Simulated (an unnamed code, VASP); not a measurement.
**Co3O4 in two plane-wave programs**

Wanted: the spread between two codes on one cell, functional and k mesh. The cell is taken from a series of VASP runs on this material, whose earlier steps may have relaxed, scaled or displaced it; both programs get it as it stands.

Program: the unnamed code. Level of theory: plane waves, with VASP 6.6.1 beside it; single point at PBE, DFT+U. Results are calculated unless marked as measured.

### Step 1. Set-up

It takes space group Fd-3m (No. 227, cubic). Conventional cell: a = 8.065 Å, b = 8.065 Å, c = 8.065 Å, α = 90.00°, β = 90.00°, γ = 90.00°. Nearest to Co lie 6 O at 1.92 Å. Nearest to Co lie 4 O at 1.93 Å. Nearest to O lie 4 Co at 1.92 to 1.93 Å. Farther neighbours and most contacts between anions are not listed.

As a file:

```cif
data_structure
_symmetry_space_group_name_H-M 'P 1'
_symmetry_Int_Tables_number 1
_cell_length_a 5.7028
_cell_length_b 5.7028
_cell_length_c 5.7028
_cell_angle_alpha 60.000
_cell_angle_beta 60.000
_cell_angle_gamma 60.000
_cell_volume 131.15
loop_
_atom_site_label
_atom_site_type_symbol
_atom_site_fract_x
_atom_site_fract_y
_atom_site_fract_z
_atom_site_occupancy
Co1 Co 0.62500 0.62500 0.62500 1
Co2 Co 0.12500 0.62500 0.62500 1
Co3 Co 0.62500 0.62500 0.12500 1
Co4 Co 0.62500 0.12500 0.62500 1
Co5 Co 0.00000 0.00000 0.00000 1
Co6 Co 0.25000 0.25000 0.25000 1
O7 O 0.38800 0.38800 0.38800 1
O8 O 0.41400 0.86200 0.86200 1
O9 O 0.38800 0.38800 0.83600 1
O10 O 0.86200 0.41400 0.86200 1
O11 O 0.83600 0.38800 0.38800 1
O12 O 0.86200 0.86200 0.86200 1
O13 O 0.38800 0.83600 0.38800 1
O14 O 0.86200 0.86200 0.41400 1
```

### Step 2. The unnamed code: single point, PBE, DFT+U

The unnamed code runs on its default PAW (the set named soft_2) files.

With cell and atoms fixed, the geometry can't cause a difference; cores, projectors, grids and the points listed under the comparison can.

input.yaml

```yaml
crystal:
  lattice:
    - [0.0, 4.0325, 4.0325]
    - [4.0325, 0.0, 4.0325]
    - [4.0325, 4.0325, 0.0]
  atoms:
    - { symbol: Co, position: [0.625, 0.625, 0.625], spin: 3.0 }
    - { symbol: Co, position: [0.125, 0.625, 0.625], spin: 3.0 }
    - { symbol: Co, position: [0.625, 0.625, 0.125], spin: 3.0 }
    - { symbol: Co, position: [0.625, 0.125, 0.625], spin: -3.0 }
    - { symbol: Co, position: [0.0, 0.0, 0.0], spin: 3.0 }
    - { symbol: Co, position: [0.25, 0.25, 0.25], spin: 3.0 }
    - { symbol: O, position: [0.388, 0.388, 0.388] }
    - { symbol: O, position: [0.414, 0.862, 0.862] }
    - { symbol: O, position: [0.388, 0.388, 0.836] }
    - { symbol: O, position: [0.862, 0.414, 0.862] }
    - { symbol: O, position: [0.836, 0.388, 0.388] }
    - { symbol: O, position: [0.862, 0.862, 0.862] }
    - { symbol: O, position: [0.388, 0.836, 0.388] }
    - { symbol: O, position: [0.862, 0.862, 0.414] }
hamiltonian:
  xc: pbe
  pseudopotentials: { kind: paw }
  hubbard: { sites: [{ species: Co, l: d, u_eff: 3.5 }] }
magnetization:
  spin_polarized: true
kpoints:
  mp_grid: { grid: [8, 8, 8] }
scf:
  occupations: { method: fermi_dirac, width: 0.1 }
  n_extra_bands: 18
output:
  forces: true
  stress: true
  eigenvalues: true
```

Started as:

```bash
dft run input.yaml --threads 4 --pin off --max-ram 9216MiB --backend cpu --events-out ev --progress --plain --runs-dir out
```

Numbers of over 12 decimals in the logs are rounded to 6 here.

What it wrote:

```text
Warning: the band count 93 (scf.n_extra_bands) hosts the net moment |M| = 12.0000 μB (N_el = 150) but caps the reachable moment at 2·n_bands − N_el = 36.0000 μB, below the 101 bands that the automatic rule leaves for it — a moment growing past the seed, or the majority channel's smearing tail, pins there with fewer empty majority states than that count leaves; raise or omit scf.n_extra_bands unless the cap is intended
Co: projections on atomic orbitals take those of the free atom [Ne] 3s2 3p6 3d7 4s2, of charge +0.00 (hamiltonian.pseudopotentials.projection_atoms); the dataset's partial waves leave at most 1.4e-6 of an orbital's norm unspanned inside its sphere
O: projections on atomic orbitals take those of the free atom [He] 2s2 2p4, of charge +0.00 (hamiltonian.pseudopotentials.projection_atoms); the dataset's partial waves leave at most 1.9e-8 of an orbital's norm unspanned inside its sphere
scf.n_extra_bands = 18 over 75 filled bands (N_el = 150.0): the run solves 93 bands
Engine: dft, x86_64-unknown-linux-gnu
Pseudopotentials: kind: paw
Pseudopotential: Co, paw, valence charge 17, recommended cutoff 420 eV (normal), Co.paw
Pseudopotential: O, paw, valence charge 6, recommended cutoff 420 eV (normal), O.paw
Functional definition: PBE
  parameter kappa = 0.804
  parameter beta = 0.066725
  exchange = pbe_x(kappa = kappa, mu = beta*pi^2/3)
  correlation = pbe_c(beta = beta)
Crystal: 14 atoms, lattice volume = 131.145 Å³
Basis set: ecut = 420 eV, 2637 PW (Γ), exchange–correlation on 80×80×80 points (8 copies of the dense FFT grid, shifted against one another)
Bands: 93, of which v1, the nominal top of the filled ones, is band 75 counted from 1 (74 counted from 0)
Symmetry: 12 space group operations
Space group: R-3m (ITA 166), of the structure as read, at distance tolerance 5.1e-5 Å
Magnetic group: BNS 166.97 (UNI 1327), of the structure as read, at distance tolerance 5.1e-5 Å
k-points: 65 of 512
Non-local potential: Co, projectors of the file, l = 0: 3, l = 1: 2, l = 2: 3, l = 3: 1
Non-local potential: O, projectors of the file, l = 0: 2, l = 1: 2, l = 2: 1
PAW form: soft (Blöchl's): semilocal exchange-correlation on the pseudo side does not see the compensation charge
PAW one-centre angular grid: Co, 590 points (default); XC on 64 Gauss nodes
PAW one-centre angular grid: O, 110 points (default); XC on 64 Gauss nodes
Initial density: superposition of atomic densities (chi_scale 0.1, normalization cell, long waves kept (reshape's long-wave potential 0.03 eV rms))
Starting moments: Σ|m| = 18 μB on 6 of 14 sites
Initial wavefunctions: pseudopotential atomic-orbital guess
Functional: x = pbe(κ = 0.804, μ = 0.219515), c = pbe(β = 0.066725)
SCF iter   1: F=—  HF=-35282.056830 eV  |F-HF|=—  |Δ(HF+E_count)|=         —  Δρ=2.81e-1 (↑1.25e-1 ↓2.81e-1)  dr2=1.24e2  dr2_m=2.06e1  M=5.694 μB ∫|m|=9.158 μB  β_m=0.30  ethr=3.10e-3  ⟨swp⟩=6.1  Hψ=39555  notcnv=0  defer=83
preconditioner: auto → Kerker (q_TF=auto, 2.790 Å⁻¹)  [metal: Δε(μ)=0.002 eV  Ē_g=10.730 eV  σ=0.100 eV  W_gap=0.01  n_scr=58 (ndim 8)  ℏωp=32.7 eV  f_vac=0.000  D(μ)=13.11/eV (n_scr^D=168)]
spin=Collinear: Kerker preconditioning applied to the charge; magnetization (m = ρ↑ − ρ↓) channel mixes plain (no charge-response kernel on spin).
SCF iter   2: F=—  HF=-35273.902752 eV  |F-HF|=—  |Δ(HF+E_count)|=    8.15e0  Δρ=1.88e-1 (↑5.76e-2 ↓1.88e-1)  dr2=5.13e1  dr2_m=1.00e1  M=13.087 μB ∫|m|=17.557 μB  β_m=0.30  ethr=3.10e-3  ⟨swp⟩=3.0  Hψ=28333  notcnv=0  defer=397
SCF iter   3: F=—  HF=-35273.984534 eV  |F-HF|=—  |Δ(HF+E_count)|=   8.18e-2  Δρ=1.53e-1 (↑5.42e-2 ↓1.53e-1)  dr2=3.89e1  dr2_m=4.69e0  M=9.224 μB ∫|m|=14.122 μB  β_m=0.30  ethr=3.10e-3  ⟨swp⟩=2.9  Hψ=26306  notcnv=0  defer=371
SCF iter   4: F=—  HF=-35273.568863 eV  |F-HF|=—  |Δ(HF+E_count)|=   4.16e-1  Δρ=4.25e-2 (↑3.17e-2 ↓4.25e-2)  dr2=2.07e0  dr2_m=7.79e-1  M=9.644 μB ∫|m|=14.134 μB  β_m=0.30  ethr=3.10e-3  ⟨swp⟩=2.0  Hψ=17788  notcnv=0  defer=606
SCF iter   5: F=—  HF=-35274.601910 eV  |F-HF|=—  |Δ(HF+E_count)|=    1.03e0  Δρ=6.42e-2 (↑6.42e-2 ↓4.13e-2)  dr2=5.92e0  dr2_m=2.03e0  M=9.779 μB ∫|m|=13.308 μB  β_m=0.30  ethr=1.38e-3  ⟨swp⟩=2.3  Hψ=19469  notcnv=0  defer=616
SCF iter   6: F=—  HF=-35275.714621 eV  |F-HF|=—  |Δ(HF+E_count)|=    1.11e0  Δρ=8.31e-2 (↑2.85e-2 ↓8.31e-2)  dr2=8.68e0  dr2_m=2.41e0  M=8.458 μB ∫|m|=12.947 μB  β_m=0.30  ethr=1.38e-3  ⟨swp⟩=2.0  Hψ=18295  notcnv=0  defer=621
SCF iter   7: F=—  HF=-35276.176067 eV  |F-HF|=—  |Δ(HF+E_count)|=   4.61e-1  Δρ=5.16e-2 (↑4.23e-2 ↓5.16e-2)  dr2=8.53e-1  dr2_m=2.46e0  M=7.947 μB ∫|m|=11.914 μB  β_m=0.30  ethr=1.38e-3  ⟨swp⟩=2.2  Hψ=15620  notcnv=0  defer=635
SCF iter   8: F=—  HF=-35277.052323 eV  |F-HF|=—  |Δ(HF+E_count)|=   8.76e-1  Δρ=6.54e-2 (↑6.54e-2 ↓2.31e-2)  dr2=4.72e0  dr2_m=1.59e0  M=8.078 μB ∫|m|=11.622 μB  β_m=0.30  ethr=5.69e-4  ⟨swp⟩=2.2  Hψ=19092  notcnv=0  defer=653
SCF iter   9: F=—  HF=-35277.457991 eV  |F-HF|=—  |Δ(HF+E_count)|=   4.06e-1  Δρ=5.93e-2 (↑5.93e-2 ↓4.66e-2)  dr2=4.65e-1  dr2_m=3.30e0  M=7.324 μB ∫|m|=10.586 μB  β_m=0.30  ethr=5.69e-4  ⟨swp⟩=2.0  Hψ=17271  notcnv=0  defer=652
[...]
SCF iter  30: F=—  HF=-35281.721332 eV  |F-HF|=—  |Δ(HF+E_count)|=   1.32e-6  Δρ=3.56e-5 (↑3.56e-5 ↓3.31e-5)  dr2=3.27e-6  dr2_m=8.46e-8  M=6.000 μB ∫|m|=6.051 μB  β_m=0.71  ethr=8.76e-10  ⟨swp⟩=2.0  Hψ=84858  notcnv=0  defer=1871  recentre
SCF iter  31: F=—  HF=-35281.721332 eV  |F-HF|=—  |Δ(HF+E_count)|=   2.45e-7  Δρ=1.58e-5 (↑1.17e-5 ↓1.58e-5)  dr2=6.44e-7  dr2_m=1.15e-8  M=6.000 μB ∫|m|=6.050 μB  β_m=0.72  ethr=8.76e-10  ⟨swp⟩=2.0  Hψ=85424  notcnv=0  defer=1871
SCF iter  32: F=-35281.721332 eV  HF=-35281.721332 eV  |F-HF|=3.84e-8  |Δ(HF+E_count)|=   2.01e-8  Δρ=6.07e-6 (↑3.23e-6 ↓6.07e-6)  dr2=7.51e-8  dr2_m=7.48e-9  M=6.000 μB ∫|m|=6.050 μB  ethr=6.67e-11  ⟨swp⟩=9.9  Hψ=176968  notcnv=0
SCF 2 converged in 32 iterations: F = -35281.721332 eV  dr2 = 7.51e-8
an SCF from ferrimagnetic starting moments (3.00, 3.00, 3.00, -3.00, 3.00, 3.00, 0.00, 0.00, 0.00, 0.00, 0.00, 0.00, 0.00, 0.00 Bohr magnetons, atom by atom) closed no lower than the state that the run had reached (-0.00 meV in free energy), which stands
k-points: 90 of 512
Initial density: read from a saved state, or passed on in memory by an earlier SCF of this step, an earlier step, the calling program or the single point that the run made first
Starting moments: Σ|m| = 18 μB on 6 of 14 sites; this step starts from the density that it was given
iter 1 solved again at ethr=3.75e-11 eV; its pass at ethr=6.67e-7 eV (dr2=5.63e-8 eV) is discarded
SCF iter   1: F=—  HF=-35281.721332 eV  |F-HF|=—  |Δ(HF+E_count)|=         —  Δρ=4.66e-6 (↑4.15e-6 ↓4.66e-6)  dr2=4.32e-8  dr2_m=1.16e-8  M=6.000 μB ∫|m|=6.050 μB  ethr=3.75e-11  ⟨swp⟩=1.0  Hψ=156095  notcnv=0
preconditioner: auto → Resta (q_TF=auto, 2.790 Å⁻¹)  ε∞=9.8  [insulator: Δε(μ)=2.029 eV  Ē_g=11.065 eV  σ=0.100 eV  W_gap=1.00  n_scr=58 (ndim 8)  ℏωp=32.7 eV  f_vac=0.042  D(μ)=0.00/eV (n_scr^D=0)  ε∞_Penn≈9.8]
spin=Collinear: Resta preconditioning applied to the charge; magnetization (m = ρ↑ − ρ↓) channel mixes plain (no charge-response kernel on spin).
SCF iter   2: F=—  HF=-35281.735088 eV  |F-HF|=—  |Δ(HF+E_count)|=   1.38e-2  Δρ=1.11e-2 (↑1.11e-2 ↓1.05e-2)  dr2=4.88e-1  dr2_m=1.95e-3  M=6.000 μB ∫|m|=6.322 μB  ethr=6.67e-7  ⟨swp⟩=1.0  Hψ=69477  notcnv=0
SCF iter   3: F=—  HF=-35281.720999 eV  |F-HF|=—  |Δ(HF+E_count)|=   1.41e-2  Δρ=1.48e-3 (↑1.41e-3 ↓1.48e-3)  dr2=8.42e-3  dr2_m=4.33e-5  M=6.000 μB ∫|m|=6.064 μB  ethr=6.67e-7  ⟨swp⟩=1.0  Hψ=50038  notcnv=0
SCF iter   4: F=—  HF=-35281.721338 eV  |F-HF|=—  |Δ(HF+E_count)|=   3.39e-4  Δρ=1.06e-4 (↑1.05e-4 ↓1.06e-4)  dr2=4.80e-5  dr2_m=6.03e-8  M=6.000 μB ∫|m|=6.050 μB  ethr=6.67e-7  ⟨swp⟩=1.0  Hψ=36450  notcnv=0
an SCF along what the orbitals of the run's state read of its open shells (or to have them read: on a GPU, or by another smearing), with 6 of the crystal's symmetry operations given up (90 k-points in place of 65), reached no lower state that the run goes on to. This is no proof of a minimum
SCF converged after 32 iterations
Magnetization: 6.0000 μB (78.0000 up, 72.0000 down)
Absolute magnetization: 6.0580 μB (∫|ρ↑−ρ↓|, with the PAW one-centre terms)
Spin contamination: 0.0297 ħ² per cell (⟨S²⟩ above its minimum at these occupations)
Per-site moments (μB) at R_I (Å): [(0.068566, 0.790823), (0.068566, 0.790823), (0.068566, 0.790823), (0.068564, 0.790823), (2.382589, 0.795185), (2.382589, 0.795185), (0.031424, 0.790823), (0.031424, 0.790823), (0.031424, 0.790823), (0.031424, 0.790823), (0.031424, 0.790823), (0.031424, 0.790823), (0.031424, 0.790823), (0.031424, 0.790823)]
Free energy (F): -35281.721332 eV
Harris-Foulkes:  -35281.721332 eV  (|F-HF|=1.50e-8)
Internal energy: -35281.721285 eV  (E = F + TS)
E sigma→0 (E₀):  -35281.721308 eV
Entropy (-TS):   -0.000047 eV (-0.003 meV/atom)
Fermi energy:    12.553717 eV
--- Per-component energies (eV) ---
  E_band       = -2031.498613
  E_kinetic    = 4091.333621
  E_local      = -23100.585033  (includes V_loc(G=0)·N_el)
  E_nonlocal   = 3130.002425
  E_hartree    = 9535.260015
  E_xc         = -1532.460205
  E_vxc        = -1968.955386  (∫ρ·V_xc dr)
  E_hubbard    = 8.166331  (on-site DFT+U / exact-exchange correction)
  E_vhub       = -60.607960  (the Hubbard potential's part of the band-sum identity)
  E_paw        = -10347.814133  (= ΣΔE_a)
  E_vpaw       = -3193.206915  (= ΣTr[D̂ρ^β])
  E_aug_tail   = 0.018810  (compensation charges beyond the density's cutoff)
  E_ewald      = -17065.643116
  E_smearing   = -0.000047  (= −TS)
  E_closure    = 0.000000  (closes the sum)
  Σ components = -35281.721332   (vs F -35281.721332, Δ=0.00e0)
--- Forces (eV/Å), atoms counted from 1 ---
  atom   1  Co     0.00000000     0.00000000    -0.00000000
  atom   2  Co     0.00000000     0.00000000     0.00000000
  atom   3  Co     0.00000000     0.00000000     0.00000000
  atom   4  Co     0.00000000     0.00000000     0.00000000
  atom   5  Co     0.00000956    -0.00000956     0.00000956
  atom   6  Co    -0.00000956     0.00000956    -0.00000956
  atom   7  O      0.16011464     0.16010084     0.16011464
  atom   8  O     -0.16011464     0.16011464     0.16010084
  atom   9  O     -0.16010084    -0.16011464     0.16011464
  atom  10  O      0.16014970    -0.16014970     0.16014970
  atom  11  O      0.16011464    -0.16011464    -0.16010084
  atom  12  O     -0.16011464    -0.16010084    -0.16011464
  atom  13  O     -0.16014970     0.16014970    -0.16014970
  atom  14  O      0.16010084     0.16011464    -0.16011464
  max |Σ_I F_I| component: 5.55e-17 eV/Å
--- Stress (GPa, compression-positive) ---
        7.715031      -0.000092       0.000092
       -0.000092       7.715031      -0.000092
        0.000092      -0.000092       7.715031
  P = ⅓ Tr σ = 7.7150 GPa (77.150 kbar)
--- Band table (eV; the first three rows and the last of 130) ---
  k-point 0 ↑: bands = [... 71 lower, 10.3442, 10.5404, 10.5404, 10.5404, 11.2049, 11.2049, 11.2049, 14.5000, ... 14 higher]
  k-point 1 ↑: bands = [... 71 lower, 10.3652, 10.5267, 10.5267, 10.5642, 11.1996, 11.2258, 11.2258, 14.4378, ... 14 higher]
  k-point 2 ↑: bands = [... 71 lower, 10.4571, 10.5795, 10.5796, 10.6818, 11.1861, 11.2542, 11.2543, 14.2912, ... 14 higher]
  k-point 64 ↓: bands = [... 71 lower, 11.2918, 13.6224, 13.7213, 13.8977, 14.0037, 14.1162, 14.2809, 14.5518, ... 14 higher]
Occupation matrices written to <dir>
```

It took 14 min on 4 threads of Intel Xeon Platinum 8488C (Sapphire Rapids), shared host; peak memory 6.5 GiB; 54 min of CPU time.

The run ends at a pressure of 7.72 GPa, with forces up to 0.28 eV/Å.

(Part 1 of 2 ends here.)

[Lines on the potential files, build, host, timing and source positions are cut from VASP's logs without a mark.]

[Logs are printed without paths, hosts, clocks, repeated set-up lines and the standing remarks that a program may print on its own settings, such as how far it seeks lower states.]

[Hosts, paths, dates, database ids (printed as entryN), source tags and the programs' standing remarks are cut or masked in the printed files.]
